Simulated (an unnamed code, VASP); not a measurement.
# ZnCu2SiS4 in two plane-wave programs, part 2 of 2

Wanted: the spread between two codes on one cell, functional and k mesh. The two relaxations start from unlike cells of this crystal (the structure described is the unnamed code's start), so only their ends are compared.

VASP 6.6.1 and the unnamed code.

So far: The structure; the unnamed code: relaxation of cell and atoms, PBEsol with D3(BJ).

## (3) VASP: relaxation of cell and atoms, PBEsol with D3(BJ)

Level of this step: PBEsol with D3(BJ), no spin polarisation; plane waves and PAW (Zn, Si, Cu, S) (VASP).

Its own start cell and the same functional, mesh and smearing now go to VASP, with its own data sets.

Lines of VASP's logs that name or quote its potential files are left out.

INCAR reads:

```
SYSTEM = ZnCu2SiS4
PREC = Accurate
ENCUT = 600
EDIFF = 1E-07
NELM = 120
ISMEAR = 0
SIGMA = 0.02
LREAL = .FALSE.
ALGO = Normal
GGA = PS
IVDW = 12
NBANDS = 78
LASPH = .TRUE.
LORBIT = 11
LWAVE = .FALSE.
LCHARG = .FALSE.
ISIF = 3
IBRION = 2
NSW = 80
EDIFFG = -0.005
GGA_COMPAT = .FALSE.
NELMIN = 4
EFERMI = MIDGAP
KPAR = 4
```

POSCAR reads:

```
ZnCu2SiS4
1.0
    7.1962521873      0.0000000000      0.0000000000
    0.0000000000      6.2935281407      0.0000000000
    0.0000000000      0.0000000000      6.0278920630
Zn Si Cu S
2 2 4 8
Direct
    0.0000000000      0.3478797399      0.8436681898
    0.5000000000      0.6521202601      0.3436681898
    0.0000000000      0.6705017393      0.3450105056
    0.5000000000      0.3294982607      0.8450105056
    0.2476128744      0.1726800543      0.3337899185
    0.2523871256      0.8273199457      0.8337899185
    0.7523871256      0.1726800543      0.3337899185
    0.7476128744      0.8273199457      0.8337899185
    0.0000000000      0.3512923149      0.4613973931
    0.5000000000      0.6487076851      0.9613973931
    0.0000000000      0.6822403585      0.9907825168
    0.5000000000      0.3177596415      0.4907825168
    0.2606742187      0.1629770036      0.9647308393
    0.2393257813      0.8370229964      0.4647308393
    0.7393257813      0.1629770036      0.9647308393
    0.7606742187      0.8370229964      0.4647308393
```

KPOINTS reads:

```
Automatic mesh
0
Gamma
4 4 4
0 0 0
```

PAW data sets: Zn, Si, Cu and S (PBE family, release 64).

Command:

```
$ mpirun -np 4 vasp_std
```

Numbers of over 12 decimals in the logs are rounded to 6 here.

The log of the run:

```text
[banner, memory and clock lines left out]
running    4 mpi-ranks, on    1 nodes
 distrk:  each k-point on    1 cores,    4 groups
 distr:  one band on    1 cores,    1 groups

 POSCAR found type information on POSCAR ZnSiCuS
 POSCAR found :  4 types and      16 ions
|                                                                             |
|               ----> ADVICE to this user running VASP <----                  |
|                                                                             |
|     You enforced a specific xc type in the INCAR file but a different       |
|     [... a line on the potential file left out ...]
|     I HOPE YOU KNOW WHAT YOU ARE DOING!                                     |
|                                                                             |

 LDA part: xc-table for (Slater+PW92), standard interpolation
 POSCAR, INCAR and KPOINTS ok, starting setup
 FFT: planning ... GRIDC
 FFT: planning ... GRID_SOFT
 FFT: planning ... GRID
 WAVECAR not read
 entering main loop
       N       E                     dE             d eps       ncg     rms          rms(c)
DAV:   1     0.131499759921E+04    0.13150E+04   -0.56871E+04  4212   0.210E+03
DAV:   2     0.181682654312E+03   -0.11333E+04   -0.10798E+04  4212   0.509E+02
DAV:   3    -0.545977426512E+02   -0.23628E+03   -0.22386E+03  4966   0.226E+02
DAV:   4    -0.811814168248E+02   -0.26584E+02   -0.26201E+02  6640   0.757E+01
DAV:   5    -0.818731068563E+02   -0.69169E+00   -0.68848E+00  6816   0.157E+01    0.279E+01
DAV:   6    -0.810661996014E+02    0.80691E+00   -0.87972E+01  6688   0.132E+02    0.201E+01
DAV:   7    -0.758846975980E+02    0.51815E+01   -0.27807E+01  5840   0.115E+02    0.128E+01
DAV:   8    -0.768171876121E+02   -0.93249E+00   -0.12469E+01  6712   0.360E+01    0.684E+00
DAV:   9    -0.762561847057E+02    0.56100E+00   -0.34982E+00  5688   0.298E+01    0.833E-01
DAV:  10    -0.762780420857E+02   -0.21857E-01   -0.26659E-01  6560   0.423E+00    0.608E-01
DAV:  11    -0.762780716225E+02   -0.29537E-04   -0.23237E-02  7592   0.117E+00    0.344E-01
DAV:  12    -0.762783717608E+02   -0.30014E-03   -0.41461E-03  6312   0.586E-01    0.164E-01
DAV:  13    -0.762784262864E+02   -0.54526E-04   -0.15527E-04  6432   0.134E-01    0.615E-02
DAV:  14    -0.762784064656E+02    0.19821E-04   -0.23273E-04  5808   0.274E-01    0.286E-02
DAV:  15    -0.762784136462E+02   -0.71806E-05   -0.80155E-05  6096   0.492E-02    0.799E-03
DAV:  16    -0.762784130312E+02    0.61501E-06   -0.36336E-06  7096   0.210E-02    0.577E-03
DAV:  17    -0.762784129987E+02    0.32480E-07   -0.12573E-06  6160   0.119E-02    0.452E-03
DAV:  18    -0.762784127488E+02    0.24995E-06   -0.20558E-06  5656   0.232E-02    0.984E-04
DAV:  19    -0.762784127726E+02   -0.23811E-07   -0.25249E-07  2992   0.616E-03
   1 F= -.81190749E+02 E0= -.81190749E+02  d E =-.811907E+02
 curvature:   0.00 expect dE= 0.000E+00 dE for cont linesearch  0.000E+00
 trial: gam= 0.00000 g(F)=  0.102E-04 g(S)=  0.524E-04 ort = 0.000E+00 (trialstep = 0.100E+01)
 search vector abs. value=  0.626E-04
 bond charge predicted
       N       E                     dE             d eps       ncg     rms          rms(c)
DAV:   1    -0.762824101343E+02   -0.39974E-02   -0.11852E-02  5416   0.130E+00    0.215E-01
DAV:   2    -0.762820450023E+02    0.36513E-03   -0.68667E-03  5280   0.142E+00    0.110E-01
DAV:   3    -0.762817781154E+02    0.26689E-03   -0.16262E-03  5760   0.745E-01    0.558E-02
DAV:   4    -0.762817557680E+02    0.22347E-04   -0.12113E-04  6504   0.830E-02    0.275E-02
DAV:   5    -0.762817448293E+02    0.10939E-04   -0.15233E-05  6760   0.586E-02    0.150E-02
DAV:   6    -0.762817431283E+02    0.17010E-05   -0.52360E-06  6192   0.958E-03    0.893E-03
DAV:   7    -0.762817423907E+02    0.73758E-06   -0.26173E-07  3488   0.382E-03    0.335E-03
DAV:   8    -0.762817422562E+02    0.13455E-06   -0.44289E-07  3352   0.934E-03    0.123E-03
DAV:   9    -0.762817422855E+02   -0.29273E-07   -0.10716E-07  2574   0.578E-03
   2 F= -.81190756E+02 E0= -.81190756E+02  d E =-.725145E-05
 trial-energy change:   -0.000007  1 .order   -0.000015   -0.000063    0.000033
 step:   0.5371(harm=  0.6544)  dis= 0.00012  next Energy=   -81.190765 (dE=-0.157E-04)
 reached required accuracy - stopping structural energy minimisation
```

From OUTCAR (step 3):

```text
ion  position               nearest neighbor table
   1  0.000  0.348  0.844-  11 2.28   9 2.30  13 2.33  15 2.33
   2  0.500  0.652  0.344-  12 2.28  10 2.30  14 2.33  16 2.33
   3  0.000  0.671  0.345-   9 2.13  11 2.14  14 2.14  16 2.14
   4  0.500  0.329  0.845-  10 2.13  12 2.14  13 2.14  15 2.14
   5  0.248  0.173  0.334-  13 2.23  12 2.24   9 2.24  14 2.26
   6  0.252  0.827  0.834-  14 2.23  11 2.24  10 2.24  13 2.26
   7  0.752  0.173  0.334-  15 2.23  12 2.24   9 2.24  16 2.26
   8  0.748  0.827  0.834-  16 2.23  11 2.24  10 2.24  15 2.26
   9  0.000  0.351  0.461-   3 2.13   5 2.24   7 2.24   1 2.30
  10  0.500  0.649  0.961-   4 2.13   6 2.24   8 2.24   2 2.30
  11  0.000  0.682  0.991-   3 2.14   6 2.24   8 2.24   1 2.28
  12  0.500  0.318  0.491-   4 2.14   5 2.24   7 2.24   2 2.28
  13  0.261  0.163  0.965-   4 2.14   5 2.23   6 2.26   1 2.33
  14  0.239  0.837  0.465-   3 2.14   6 2.23   5 2.26   2 2.33
  15  0.739  0.163  0.965-   4 2.14   7 2.23   8 2.26   1 2.33
  16  0.761  0.837  0.465-   3 2.14   8 2.23   7 2.26   2 2.33

  LATTYP: Found a simple orthorhombic cell.
 ALAT       =     6.0278920630
 B/A-ratio  =     1.0440678225
 C/A-ratio  =     1.1938256545

 Subroutine GETGRP returns: Found  4 space group operations
 (whereof  2 operations were pure point group operations)

The static configuration has the point symmetry C_1h.
 The point group associated with its full space group is C_2v.

 Found     27 irreducible k-points:

   k-points           NKPTS =     27   k-points in BZ     NKDIM =     27   number of bands    NBANDS=     78

   dimension x,y,z NGX =    60 NGY =   50 NGZ =   48
   dimension x,y,z NGXF=   120 NGYF=  100 NGZF=   96

   ENCUT  =  600.0 eV  44.10 Ry    6.64 a.u.  14.37 12.57 12.04*2*pi/ulx,y,z

   NELECT =     124.0000    total number of electrons

 k-points in reciprocal lattice and weights: Automatic mesh
   0.00000000  0.00000000  0.00000000       0.016
   0.25000000  0.00000000  0.00000000       0.031
   0.50000000  0.00000000  0.00000000       0.016
   0.00000000  0.25000000  0.00000000       0.031
   0.25000000  0.25000000  0.00000000       0.062
   0.50000000  0.25000000  0.00000000       0.031
   0.00000000  0.50000000  0.00000000       0.016
   0.25000000  0.50000000  0.00000000       0.031
   0.50000000  0.50000000  0.00000000       0.016
[...]
0.25000000  0.50000000  0.50000000       0.031
   0.50000000  0.50000000  0.50000000       0.016

 Edisp (eV)   -4.91234

 average (electrostatic) potential at core
       1 -33.8738       2 -33.8738       3 -84.8697       4 -84.8697       5 -64.9496
       6 -64.9496       7 -64.9496       8 -64.9496       9 -86.6140      10 -86.6140
      11 -86.5754      12 -86.5754      13 -86.6456      14 -86.6456      15 -86.6456
      16 -86.6456

 E-fermi :   6.2702

 k-point     1 :       0.0000    0.0000    0.0000
  band No.  band energies     occupation
    ...
     58       4.5849      2.00000
     59       5.2342      2.00000
     60       5.2452      2.00000
     61       5.2974      2.00000
     62       5.5084      2.00000
     63       7.0320      0.00000
     64       7.4776      0.00000
     65       7.9300      0.00000
     66       8.4605      0.00000
     67       8.5630      0.00000
    ...

 k-point     2 :       0.2500    0.0000    0.0000
  band No.  band energies     occupation
    ...
     58       4.5228      2.00000
     59       4.9446      2.00000
     60       5.0645      2.00000
     61       5.1783      2.00000
     62       5.1823      2.00000
     63       7.7172      0.00000
     64       7.9328      0.00000
     65       8.1597      0.00000
     66       8.6760      0.00000
     67       8.8058      0.00000
    ...

 k-point     3 :       0.5000    0.0000    0.0000
  band No.  band energies     occupation
    ...
     58       4.5138      2.00000
     59       4.8836      2.00000
     60       4.8836      2.00000
     61       4.9037      2.00000
     62       4.9037      2.00000
     63       8.1234      0.00000
     64       8.1234      0.00000
     65       8.4988      0.00000
     66       8.4988      0.00000
     67       8.9623      0.00000
    ...

 Edisp (eV)   -4.90901

  Total      -0.04107    -0.05461    -0.05886     0.00000     0.00000     0.00000
  in kB      -0.24088    -0.32027    -0.34522     0.00000     0.00000     0.00000
  external pressure =       -0.30 kB  Pullay stress =        0.00 kB

  energy-cutoff  :      600.00
  volume of cell :      273.19
      direct lattice vectors                 reciprocal lattice vectors
     7.198275890  0.000000000  0.000000000     0.138922155  0.000000000  0.000000000
     0.000000000  6.294704761  0.000000000     0.000000000  0.158863686  0.000000000
     0.000000000  0.000000000  6.029157412     0.000000000  0.000000000  0.165860655

 POSITION                                       TOTAL-FORCE (eV/Angst)
 -----------------------------------------------------------------------------------
      0.00000      2.18973      5.08675        -0.000000     -0.001190      0.002756
      3.59914      4.10497      2.07217        -0.000000      0.001190      0.002756
      0.00000      4.22049      2.08022        -0.000000      0.000334      0.001618
      3.59914      2.07421      5.09480        -0.000000     -0.000334      0.001618
      1.78244      1.08706      2.01239         0.001071      0.002299     -0.001262
      1.81670      5.20764      5.02697        -0.001071     -0.002299     -0.001262
      5.41584      1.08706      2.01239        -0.001071      0.002299     -0.001262
      5.38157      5.20764      5.02697         0.001071     -0.002299     -0.001262
      0.00000      2.21106      2.78182        -0.000000     -0.000509     -0.000701
      3.59914      4.08365      5.79640        -0.000000      0.000509     -0.000701
      0.00000      4.29462      5.97347        -0.000000      0.000357      0.002035
      3.59914      2.00009      2.95889        -0.000000     -0.000357      0.002035
      1.87636      1.02569      5.81654         0.003262      0.000815     -0.001592
      1.72278      5.26901      2.80197        -0.003262     -0.000815     -0.001592
      5.32192      1.02569      5.81654        -0.003262      0.000815     -0.001592
      5.47549      5.26901      2.80197         0.003262     -0.000815     -0.001592
 -----------------------------------------------------------------------------------
    total drift:                               -0.000000      0.000000     -0.000594

  FREE ENERGIE OF THE ION-ELECTRON SYSTEM (eV)
  ---------------------------------------------------
  free  energy   TOTEN  =       -81.1907564919 eV

  energy  without entropy=      -81.1907564919  energy(sigma->0) =      -81.19075649

 reached required accuracy - stopping structural energy minimisation

 total charge
# of ion       s       p       d       tot
------------------------------------------
    1        0.541   0.509   9.803  10.853
    2        0.541   0.509   9.803  10.853
    3        0.719   0.866   0.000   1.585
    4        0.719   0.866   0.000   1.585
    5        0.401   0.440   9.267  10.108
    6        0.401   0.440   9.267  10.108
    7        0.401   0.440   9.267  10.108
    8        0.401   0.440   9.267  10.108
    9        1.309   2.435   0.000   3.744
   10        1.309   2.435   0.000   3.744
   11        1.307   2.441   0.000   3.748
   12        1.307   2.441   0.000   3.748
   13        1.309   2.425   0.000   3.735
   14        1.309   2.425   0.000   3.735
   15        1.309   2.425   0.000   3.735
   16        1.309   2.425   0.000   3.735
--------------------------------------------------
tot         14.593  23.963  56.672  95.228

[... 3 further parts left out ...]
```

This run has no spin polarisation, so a moment on Cu, if there is one, isn't seen. The gap is read on the k-mesh alone, so it is an upper bound where the band edges lie off the mesh. The PAW data sets were made with PBE, which is usual practice but a small mismatch for other functionals. The run keeps the 4 symmetry operations of its start, so it cannot find a distortion of lower symmetry.

## (4) Comparison

Known differences besides the potentials themselves: the data sets hold 156 valence electrons in the unnamed code (on its default PAW (the set named soft_2) files) and 124 in VASP; the cutoff is 420 eV in the unnamed code and 600 eV in VASP; the unnamed code makes its cores anew for this functional, VASP keeps those of its PBE data sets; the unnamed code adds a Pulay correction to the stress that steers its cell, VASP none. Total energies have different zeros and are not compared.

Both answers:

```csv
quantity,unnamed code,VASP,difference
volume (Å³),272.35,273.19,-0.31 %
"edge a after relaxation, in the typed setting (Å)",7.195,7.198,-0.04 %
"edge b after relaxation, in the typed setting (Å)",6.285,6.295,-0.16 %
"edge c after relaxation, in the typed setting (Å)",6.023,6.029,-0.10 %
```

## (5) What came out

```json
{"difference in volume (relaxation of cell and atoms, PBEsol with D3(BJ))": "-0.31 %"}
```

The difference in volume is -0.31 % (relaxation of cell and atoms, PBEsol with D3(BJ)), within the 1.2 % picked in this series as the mark of a large difference, as far as the stopping tolerances let one tell. The data sets hold unlike numbers of valence electrons (156 in the unnamed code and 124 in VASP), so part of the differences may come from the potentials. 1 further pair of this series is not shown here. Such differences can come from data sets, numerical settings and the points named under the comparisons, not from the functional's error against experiment.

[Lines on the potential files, build, host, timing and source positions are cut from VASP's logs without a mark.]

[Logs are printed without paths, hosts, clocks, repeated set-up lines and the standing remarks that a program may print on its own settings, such as how far it seeks lower states.]

[Hosts, paths, dates, database ids (printed as entryN), source tags and the programs' standing remarks are cut or masked in the printed files.]

[VASP runs that did not converge can be left out without a line of their own.]
